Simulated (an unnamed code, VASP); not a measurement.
# Cross-check of TaN between VASP and the unnamed code

One calculation is typed for both programs; each brings its own data sets. How far apart do they land? Of the first pair: The cell is taken from a series of runs on this material, whose earlier steps may have relaxed, scaled, displaced or heated it; both programs get it as it stands.

Main program and level: unnamed code; plane waves, with VASP 6.6.1 beside it; LDA.

## 1. The starting structure

It takes space group Fm-3m (No. 225, cubic). The conventional cell has a = 4.358 Å, b = 4.358 Å, c = 4.358 Å, α = 90.00°, β = 90.00°, γ = 90.00°. Nearest to N lie 6 Ta at 2.18 Å. Ta has 6 N at 2.18 Å nearest. Farther neighbours and most contacts between anions are not listed.

Coordinates:

```cif
data_structure
_symmetry_space_group_name_H-M 'Fm-3m'
_symmetry_Int_Tables_number 225
_cell_length_a 4.3580
_cell_length_b 4.3580
_cell_length_c 4.3580
_cell_angle_alpha 90.000
_cell_angle_beta 90.000
_cell_angle_gamma 90.000
_cell_volume 82.77
loop_
_atom_site_label
_atom_site_type_symbol
_atom_site_symmetry_multiplicity
_atom_site_Wyckoff_symbol
_atom_site_fract_x
_atom_site_fract_y
_atom_site_fract_z
_atom_site_occupancy
N1 N 4 a 0.00000 0.00000 0.00000 1
Ta1 Ta 4 b 0.50000 0.00000 0.00000 1
```

## 2. VASP: relaxation of cell and atoms, LDA, pair 1

The relaxed volume is the usual yardstick between codes: in a stiff, nearly cubic crystal its relative difference is about their pressure difference at one cell divided by the bulk modulus.

Lines of VASP's logs that name or quote its potential files are left out.

INCAR

```
SYSTEM = TaN
PREC = Accurate
ENCUT = 600
EDIFF = 1E-07
NELM = 120
ISMEAR = 0
SIGMA = 0.1
LREAL = .FALSE.
ALGO = Normal
GGA = PW92
NBANDS = 14
LASPH = .TRUE.
LORBIT = 11
LWAVE = .FALSE.
LCHARG = .FALSE.
ISIF = 3
IBRION = 2
NSW = 80
EDIFFG = -0.005
GGA_COMPAT = .FALSE.
NELMIN = 4
KPAR = 2
```

POSCAR

```
TaN
1.0
    0.0000000000      2.1790000000      2.1790000000
    2.1790000000      0.0000000000      2.1790000000
    2.1790000000      2.1790000000      0.0000000000
N Ta
1 1
Direct
    0.0000000000      0.0000000000      0.0000000000
    0.5000000000      0.5000000000      0.5000000000
```

KPOINTS

```
Automatic mesh
0
Gamma
16 16 16
0 0 0
```

The projector-augmented-wave data sets are N and Ta_pv (LDA family, release 64).

Started as:

```bash
$ mpirun -np 2 vasp_std
```

Numbers of over 12 decimals in the logs are rounded to 6 here.

Log:

```text
[banner, memory and clock lines left out]
running    2 mpi-ranks, on    1 nodes
 distrk:  each k-point on    1 cores,    2 groups
 distr:  one band on    1 cores,    1 groups

 POSCAR found type information on POSCAR N Ta
 POSCAR found :  2 types and       2 ions
|                                                                             |
|               ----> ADVICE to this user running VASP <----                  |
|                                                                             |
|     You enforced a specific xc type in the INCAR file but a different       |
|     [... a line on the potential file left out ...]
|     I HOPE YOU KNOW WHAT YOU ARE DOING!                                     |
|                                                                             |

 LDA part: xc-table for (Slater(with rela. corr.)+PW92), standard interpolation
 POSCAR, INCAR and KPOINTS ok, starting setup
 FFT: planning ... GRIDC
 FFT: planning ... GRID_SOFT
 FFT: planning ... GRID
 WAVECAR not read
 entering main loop
       N       E                     dE             d eps       ncg     rms          rms(c)
DAV:   1     0.929354812758E+02    0.92935E+02   -0.98165E+03  4060   0.135E+03
DAV:   2    -0.241536771146E+02   -0.11709E+03   -0.11021E+03  5056   0.328E+02
DAV:   3    -0.271772707525E+02   -0.30236E+01   -0.29903E+01  4558   0.473E+01
DAV:   4    -0.271917160358E+02   -0.14445E-01   -0.14442E-01  4810   0.347E+00
DAV:   5    -0.271918266086E+02   -0.11057E-03   -0.11057E-03  4636   0.274E-01    0.253E+01
DAV:   6    -0.243082825585E+02    0.28835E+01   -0.65681E+00  4342   0.283E+01    0.106E+01
DAV:   7    -0.241971759013E+02    0.11111E+00   -0.38271E-01  5170   0.564E+00    0.719E+00
DAV:   8    -0.241586094449E+02    0.38566E-01   -0.12768E-01  4852   0.321E+00    0.121E+00
DAV:   9    -0.241552651140E+02    0.33443E-02   -0.93886E-03  4684   0.848E-01    0.271E-01
DAV:  10    -0.241550950816E+02    0.17003E-03   -0.44149E-04  5364   0.258E-01    0.828E-02
DAV:  11    -0.241550782441E+02    0.16838E-04   -0.39235E-05  4468   0.664E-02    0.148E-02
DAV:  12    -0.241550780731E+02    0.17107E-06   -0.22110E-06  5194   0.140E-02    0.328E-03
DAV:  13    -0.241550780593E+02    0.13722E-07   -0.63150E-08  3146   0.245E-03
   1 F= -.24155078E+02 E0= -.24152303E+02  d E =-.241551E+02
 curvature:   0.00 expect dE= 0.000E+00 dE for cont linesearch  0.000E+00
 trial: gam= 0.00000 g(F)=  0.129E-61 g(S)=  0.943E-03 ort = 0.000E+00 (trialstep = 0.100E+01)
 search vector abs. value=  0.943E-03
 bond charge predicted
       N       E                     dE             d eps       ncg     rms          rms(c)
DAV:   1    -0.241590749616E+02   -0.39969E-02   -0.15457E-01  4312   0.464E+00    0.788E-01
DAV:   2    -0.241553482405E+02    0.37267E-02   -0.45229E-03  4852   0.699E-01    0.320E-01
DAV:   3    -0.241543579685E+02    0.99027E-03   -0.26272E-03  5122   0.547E-01    0.568E-02
DAV:   4    -0.241543604343E+02   -0.24658E-05   -0.22255E-05  4680   0.511E-02    0.334E-02
DAV:   5    -0.241543624811E+02   -0.20468E-05   -0.64418E-06  5548   0.250E-02    0.475E-03
DAV:   6    -0.241543626020E+02   -0.12091E-06   -0.25488E-07  4516   0.516E-03    0.188E-03
DAV:   7    -0.241543625924E+02    0.95920E-08   -0.13567E-08  3452   0.126E-03
   2 F= -.24154363E+02 E0= -.24151611E+02  d E =0.715467E-03
 trial-energy change:    0.000715  1 .order    0.000718   -0.000943    0.002379
 step:   0.2848(harm=  0.2838)  dis= 0.00000  next Energy=   -24.155212 (dE=-0.134E-03)
 bond charge predicted
       N       E                     dE             d eps       ncg     rms          rms(c)
DAV:   1    -0.241576233728E+02   -0.32608E-02   -0.79479E-02  4288   0.334E+00    0.562E-01
DAV:   2    -0.241557151215E+02    0.19083E-02   -0.22994E-03  4786   0.497E-01    0.229E-01
DAV:   3    -0.241552096880E+02    0.50543E-03   -0.13519E-03  5104   0.389E-01    0.398E-02
DAV:   4    -0.241552110836E+02   -0.13956E-05   -0.11453E-05  4714   0.362E-02    0.232E-02
DAV:   5    -0.241552121601E+02   -0.10765E-05   -0.32442E-06  5536   0.176E-02    0.353E-03
DAV:   6    -0.241552122282E+02   -0.68058E-07   -0.13408E-07  4332   0.375E-03
   3 F= -.24155212E+02 E0= -.24152444E+02  d E =-.134169E-03
 curvature:  -0.14 expect dE=-0.129E-10 dE for cont linesearch -0.129E-10
 trial: gam= 0.00000 g(F)=  0.482E-64 g(S)=  0.907E-10 ort =-0.292E-06 (trialstep = 0.857E+00)
 search vector abs. value=  0.191E-09
 reached required accuracy - stopping structural energy minimisation
```

From OUTCAR (step 2):

```text
ion  position               nearest neighbor table
   1  0.000  0.000  0.000-   2 2.18   2 2.18   2 2.18   2 2.18   2 2.18   2 2.18
   2  0.500  0.500  0.500-   1 2.18   1 2.18   1 2.18   1 2.18   1 2.18   1 2.18

  LATTYP: Found a face centered cubic cell.
 ALAT       =     4.3580000000

 Subroutine GETGRP returns: Found 48 space group operations
 (whereof 48 operations were pure point group operations)

The static configuration has the point symmetry O_h .

 Found    145 irreducible k-points:

   k-points           NKPTS =    145   k-points in BZ     NKDIM =    145   number of bands    NBANDS=     14

   dimension x,y,z NGX =    28 NGY =   28 NGZ =   28
   dimension x,y,z NGXF=    56 NGYF=   56 NGZF=   56

   ENCUT  =  600.0 eV  44.10 Ry    6.64 a.u.   6.15  6.15  6.15*2*pi/ulx,y,z

   NELECT =      16.0000    total number of electrons

 k-points in reciprocal lattice and weights: Automatic mesh
   0.00000000  0.00000000  0.00000000       0.000
   0.06250000  0.00000000  0.00000000       0.002
   0.12500000  0.00000000  0.00000000       0.002
   0.18750000  0.00000000  0.00000000       0.002
   0.25000000  0.00000000  0.00000000       0.002
   0.31250000  0.00000000  0.00000000       0.002
   0.37500000  0.00000000  0.00000000       0.002
   0.43750000  0.00000000  0.00000000       0.002
   0.50000000  0.00000000  0.00000000       0.001
[...]
-0.31250000  0.50000000  0.18750000       0.003
  -0.25000000  0.50000000  0.25000000       0.001

 average (electrostatic) potential at core
       1 -60.6929       2 -34.8578

 E-fermi :   9.7296

 k-point     1 :       0.0000    0.0000    0.0000
  band No.  band energies     occupation
    ...
      8       7.5232      2.00000
      9       7.5232      2.00000
     10       7.5232      2.00000
     11       9.7413      0.86776
     12       9.7413      0.86775
     13      11.7326      0.00000
     14      19.2426      0.00000

 k-point     2 :       0.0625    0.0000    0.0000
  band No.  band energies     occupation
    ...
      6       5.5191      2.00000
      7       5.5191      2.00000
      8       7.6892      2.00000
      9       7.6892      2.00000
     10       7.7734      2.00000
     11      10.1593      0.00000
     12      10.1593      0.00000
     13      12.0101      0.00000
     14      19.5485      0.00000

 k-point     3 :       0.1250    0.0000    0.0000
  band No.  band energies     occupation
    ...
      6       4.7741      2.00000
      7       4.7741      2.00000
      8       8.0703      2.00000
      9       8.0703      2.00000
     10       8.1436      2.00000
     11      11.1645      0.00000
     12      11.1645      0.00000
     13      12.7245      0.00000
     14      20.3980      0.00000

  Total        0.0000354      0.0000354      0.0000354     -0.0000000     -0.0000000     -0.0000000
  in kB        0.0027477      0.0027477      0.0027477     -0.0000000     -0.0000000     -0.0000000
  external PRESSURE =       0.0027477 kB  Pullay stress =       0.0000000 kB

  energy-cutoff  :      600.00
  volume of cell :       20.64
      direct lattice vectors                 reciprocal lattice vectors
     0.000000000  2.177291674  2.177291674    -0.229643096  0.229643096  0.229643096
     2.177291674 -0.000000000  2.177291674     0.229643096 -0.229643096  0.229643096
     2.177291674  2.177291674 -0.000000000     0.229643096  0.229643096 -0.229643096

 POSITION                                       TOTAL-FORCE (eV/Angst)
 -----------------------------------------------------------------------------------
      0.00000      0.00000     -0.00000         0.000000     -0.000000      0.000000
      2.17729      2.17729      2.17729        -0.000000      0.000000     -0.000000
 -----------------------------------------------------------------------------------
    total drift:                                0.000000      0.000000      0.000000

  FREE ENERGIE OF THE ION-ELECTRON SYSTEM (eV)
  ---------------------------------------------------
  free  energy   TOTEN  =       -24.1552122282 eV

  energy  without entropy=      -24.1496753328  energy(sigma->0) =      -24.15244378

 reached required accuracy - stopping structural energy minimisation

 total charge
# of ion       s       p       d       tot
------------------------------------------
    1        1.215   2.535   0.000   3.750
    2        0.281   6.239   2.517   9.037
--------------------------------------------------
tot          1.496   8.773   2.517  12.786

[... 3 further parts left out ...]
```

CONTCAR:

```
TaN
   1.00000000000000
     0.0000000000000000    2.1772916742880590    2.1772916742880590
     2.1772916742880590   -0.0000000000000000    2.1772916742880590
     2.1772916742880590    2.1772916742880590   -0.0000000000000000
  N               Ta
     1     1
Direct
     0.0000000000000000    0.0000000000000000    0.0000000000000000
     0.5000000000000000    0.5000000000000000    0.5000000000000000
```

The run keeps the 48 symmetry operations of its start, so it cannot find a distortion of lower symmetry.

## 3. The unnamed code: relaxation of cell and atoms, LDA, pair 1

The unnamed code runs on its PAW soft_1 files.

The same cell, functional (in two slightly different forms), mesh and smearing now go to the unnamed code, which takes its cutoff from its data sets.

input.yaml

```yaml
crystal:
  lattice:
    - [0.0, 2.179, 2.179]
    - [2.179, 0.0, 2.179]
    - [2.179, 2.179, 0.0]
  atoms:
    - { symbol: "N", position: [0.0, 0.0, 0.0] }
    - { symbol: Ta, position: [0.5, 0.5, 0.5] }
kpoints:
  mp_grid: { grid: [16, 16, 16] }
hamiltonian:
  xc: lda
  pseudopotentials: { kind: paw, paw: { folder: soft_1 }, xc_functional: pbe }
scf:
  occupations: { method: gaussian, width: 0.1 }
output:
  forces: true
  stress: true
  eigenvalues: true
  write_density: true
  write_potential: true
  elf: true
  volumetric_format: npy
relax:
  adjacent_minimum: "off"
  f_tol: 0.005
  max_steps: 80
  cell: { stress_tol: 0.05 }
```

Started as:

```bash
$ dft run input.yaml --threads 4 --pin off --max-ram 10240MiB --backend cpu --events-out ev --progress --plain --runs-dir out
```

Log:

```text
Engine: dft, aarch64-unknown-linux-gnu
Pseudopotentials: kind: paw
Pseudopotential: N, paw, valence charge 5, recommended cutoff 420 eV (normal), soft_1/N.paw
Pseudopotential: Ta, paw, valence charge 13, recommended cutoff 420 eV (normal), soft_1/Ta.paw
Functional definition: SPW92
  exchange = slater_x
  correlation = pw_c
Crystal: 2 atoms, lattice volume = 20.692 Å³
Basis set: ecut = 420 eV, 411 PW (Γ)
Bands: 13, of which v1, the nominal top of the filled ones, is band 9 counted from 1 (8 counted from 0)
Symmetry: 48 space group operations
Space group: Fm-3m (ITA 225), of the structure as read, at distance tolerance 2.7e-5 Å
k-points: 145 of 4096
Non-local potential: N, projectors of the file, l = 0: 2, l = 1: 2, l = 2: 1
Non-local potential: Ta, projectors of the file, l = 0: 3, l = 1: 2, l = 2: 2, l = 3: 1
PAW form: soft (Blöchl's): semilocal exchange-correlation on the pseudo side does not see the compensation charge
PAW frozen core: N, regenerated for the run's functional, and the local potential with it (the file was generated under x = pbe(κ = 0.804, μ = 0.219515), c = pbe(β = 0.066725))
PAW frozen core: Ta, regenerated for the run's functional, and the local potential with it (the file was generated under x = pbe(κ = 0.804, μ = 0.219515), c = pbe(β = 0.066725))
PAW one-centre angular grid: N, 110 points (default); XC on 64 Gauss nodes
PAW one-centre angular grid: Ta, 590 points (default); XC on 64 Gauss nodes
Initial density: superposition of atomic densities (chi_scale 0.1, normalization cell, long waves kept (reshape's long-wave potential 0.00 eV rms))
Initial wavefunctions: pseudopotential atomic-orbital guess
Functional: x = slater, c = lda
SCF iter   1: F=—  HF=-10059.589000 eV  |F-HF|=—  |Δ(HF+E_count)|=         —  Δρ=5.04e-2  dr2=5.40e-1  ethr=3.10e-3  ⟨swp⟩=5.1  Hψ=19754  notcnv=0
automatic band count: the SCF goes on with 17 bands, as 13 were too few: the levels above may hold too much charge
preconditioner: auto → none  [metal: Δε(μ)=0.017 eV  Ē_g=16.107 eV  σ=0.100 eV  W_gap=0.10  n_scr=8 (ndim 8)  ℏωp=25.8 eV  f_vac=0.000  D(μ)=1.01/eV (n_scr^D=14)  sad-step TF]
SCF iter   2: F=—  HF=-10059.542095 eV  |F-HF|=—  |Δ(HF+E_count)|=   4.69e-2  Δρ=3.55e-2  dr2=3.00e-1  ethr=3.00e-3  ⟨swp⟩=1.0  Hψ=3625  notcnv=0  defer=3
SCF iter   3: F=—  HF=-10059.468941 eV  |F-HF|=—  |Δ(HF+E_count)|=   7.32e-2  Δρ=2.88e-3  dr2=4.11e-4  ethr=1.67e-3  ⟨swp⟩=2.4  Hψ=3319  notcnv=0  defer=27
SCF iter   4: F=—  HF=-10059.469091 eV  |F-HF|=—  |Δ(HF+E_count)|=   1.50e-4  Δρ=6.18e-4  dr2=9.98e-5  ethr=2.28e-6  ⟨swp⟩=2.7  Hψ=4614  notcnv=0  defer=273
SCF iter   5: F=—  HF=-10059.469066 eV  |F-HF|=—  |Δ(HF+E_count)|=   2.48e-5  Δρ=6.06e-5  dr2=6.52e-7  ethr=5.54e-7  ⟨swp⟩=2.4  Hψ=2975  notcnv=0  defer=287
SCF iter   6: F=-10059.469066 eV  HF=-10059.469066 eV  |F-HF|=3.23e-9  |Δ(HF+E_count)|=   1.26e-7  Δρ=6.29e-6  dr2=5.10e-9  ethr=5.56e-10  ⟨swp⟩=12.0  Hψ=15451  notcnv=0
SCF 1 converged in 6 iterations: F = -10059.469066 eV  dr2 = 5.10e-9
  greatest PAW one-centre occupation: 0.999 electrons in one spin orbital (limit 2), on the Ta atom at site 1 (counted from 0), in its partial waves of l = 0
relax step   1: F+E_penalty+E_count = -10059.46906566 eV  Δ(F+E_penalty+E_count) = +0.000e0 eV  max|allowed force component| = 1.926e-29 eV/Å  Δτ_max = 0.0000 Å  P = -2.641 GPa  Ω = 20.692 Å³  (6 SCF iters, dr2 threshold 1.00e-7 eV, accepted)
[...]
relax step   2: F+E_penalty+E_count = -10059.47057124 eV  Δ(F+E_penalty+E_count) = -1.506e-3 eV  max|allowed force component| = 9.581e-30 eV/Å  Δτ_max = 0.0000 Å  P = +1.075 GPa  Ω = 20.489 Å³  energy of the carried Pulay correction = +4.916e-4 eV  (6 SCF iters, dr2 threshold 2.00e-7 eV, accepted)
[...]
relax step   3: F+E_penalty+E_count = -10059.47062265 eV  Δ(F+E_penalty+E_count) = -5.141e-5 eV  max|allowed force component| = 1.147e-29 eV/Å  Δτ_max = 0.0000 Å  P = -0.013 GPa  Ω = 20.547 Å³  energy of the carried Pulay correction = +3.498e-4 eV  (6 SCF iters, dr2 threshold 2.00e-7 eV, accepted)
[...]
relax step   4: F+E_penalty+E_count = -10059.47028415 eV  Δ(F+E_penalty+E_count) = +3.385e-4 eV  max|allowed force component| = 9.138e-30 eV/Å  Δτ_max = 0.0000 Å  P = -0.039 GPa  Ω = 20.547 Å³  stress off target by 3.86e-2 GPa  SCF on the basis re-selected at this cell (its energy is not comparable with the rows above)  (8 SCF iters)
basis re-selected at this cell: Δ(F+E_penalty+E_count) = +3.385e-4 eV, ΔP = -0.026 GPa vs the last step (what re-selecting the basis moved, of the pressure what is left beyond the Pulay correction that the steps carried, after the strain that the cell walked since its last selection, with what the two solves' SCF thresholds leave and, on support functions, any second-order correction that the steps lacked; it is no m [...]
SCF converged after 8 iterations
Free energy (F): -10059.470284 eV
Harris-Foulkes:  -10059.470284 eV  (|F-HF|=1.82e-12)
Internal energy: -10059.464776 eV  (E = F + TS)
E sigma→0 (E₀):  -10059.467530 eV
Entropy (-TS):   -0.005508 eV (-2.754 meV/atom)
Fermi energy:    21.998710 eV
--- Per-component energies (eV) ---
  E_band       = -38.710180
  E_kinetic    = 527.547031
  E_local      = -551.894184  (includes V_loc(G=0)·N_el)
  E_nonlocal   = 30.479611
  E_hartree    = 197.967071
  E_xc         = -379.506949
  E_vxc        = -311.814510  (∫ρ·V_xc dr)
  E_paw        = -8176.883104  (= ΣΔE_a)
  E_vpaw       = -128.963125  (= ΣTr[D̂ρ^β])
  E_aug_tail   = 0.000854  (compensation charges beyond the density's cutoff)
  E_ewald      = -1707.514147
  E_core_change = 0.339041  (= ΣΔE_core)
  E_smearing   = -0.005508  (= −TS)
  E_closure    = 0.000000  (closes the sum)
  Σ components = -10059.470284   (vs F -10059.470284, Δ=0.00e0)
--- Forces (eV/Å), atoms counted from 1 ---
  atom   1  N     -0.00000000     0.00000000     0.00000000
  atom   2  Ta     0.00000000    -0.00000000     0.00000000
  max |Σ_I F_I| component: 1.85e-29 eV/Å
--- Stress (GPa, compression-positive) ---
       -0.038565      -0.000000      -0.000000
       -0.000000      -0.038565      -0.000000
       -0.000000      -0.000000      -0.038565
  P = ⅓ Tr σ = -0.0386 GPa (-0.386 kbar)
--- Band table (eV; the first three rows and the last of 145) ---
  k-point 0: bands = [... 5 lower, 18.1196, 18.1196, 18.1196, 19.7958, 19.7958, 19.7958, 22.0374, 22.0374, ... 4 higher]
  k-point 1: bands = [... 5 lower, 17.6002, 17.7577, 17.7577, 19.9613, 19.9613, 20.0411, 22.4522, 22.4522, ... 4 higher]
  k-point 2: bands = [... 5 lower, 16.5514, 17.0166, 17.0166, 20.3438, 20.3438, 20.4068, 23.4542, 23.4542, ... 4 higher]
  k-point 144: bands = [... 5 lower, 14.3553, 15.1562, 15.1562, 21.8119, 21.8119, 25.7725, 26.4135, 26.7438, ... 4 higher]
--- Relaxed structure (3 steps of the walk, 3 accepted, 1 SCFs on fresh bases) ---
  F+E_penalty+E_count = -10059.47028415 eV   max|allowed force component| = 9.138e-30 eV/Å   (the final SCF, on the basis selected at the relaxed cell)
  cell:  # Å, volume = 20.5471 Å³
    - [0, 2.173904, 2.173904]
    - [2.173904, 0, 2.173904]
    - [2.173904, 2.173904, 0]
  atoms:
    - { symbol: N, position: [0, 0, 0] }
    - { symbol: Ta, position: [0.5, 0.5, 0.5] }
```

Wall time 3.9 s (4 threads of Arm Neoverse V1, shared host); peak memory 0.35 GiB.

Reading the cycles: dr2 is the Hartree energy of the density residual (eV), the measure of convergence; HF is the Harris–Foulkes estimate of the energy, which meets the free energy F at convergence.

## 4. Side by side

Known differences besides the potentials themselves: the data sets hold 18 valence electrons in the unnamed code (on its PAW soft_1 files) and 16 in VASP; the cutoff is 420 eV in the unnamed code and 600 eV in VASP; VASP's log shows a relativistic correction to its local exchange, the unnamed code's none; the unnamed code adds a Pulay correction to the stress that steers its cell, VASP none. Total energies have different zeros and are not compared.

Compared:

| quantity | unnamed code | VASP | difference |
| --- | --- | --- | --- |
| volume (Å³) | 20.55 | 20.64 | -0.47 % |
| edge a after relaxation, in the typed setting (Å) | 3.074 | 3.079 | -0.16 % |

(Part 1 of 2 ends here.)

[Lines on the potential files, build, host, timing and source positions are cut from VASP's logs without a mark.]

[Logs are printed without paths, hosts, clocks, repeated set-up lines and the standing remarks that a program may print on its own settings, such as how far it seeks lower states.]

[Hosts, paths, dates, database ids (printed as entryN), source tags and the programs' standing remarks are cut or masked in the printed files.]

[VASP runs that did not converge can be left out without a line of their own.]
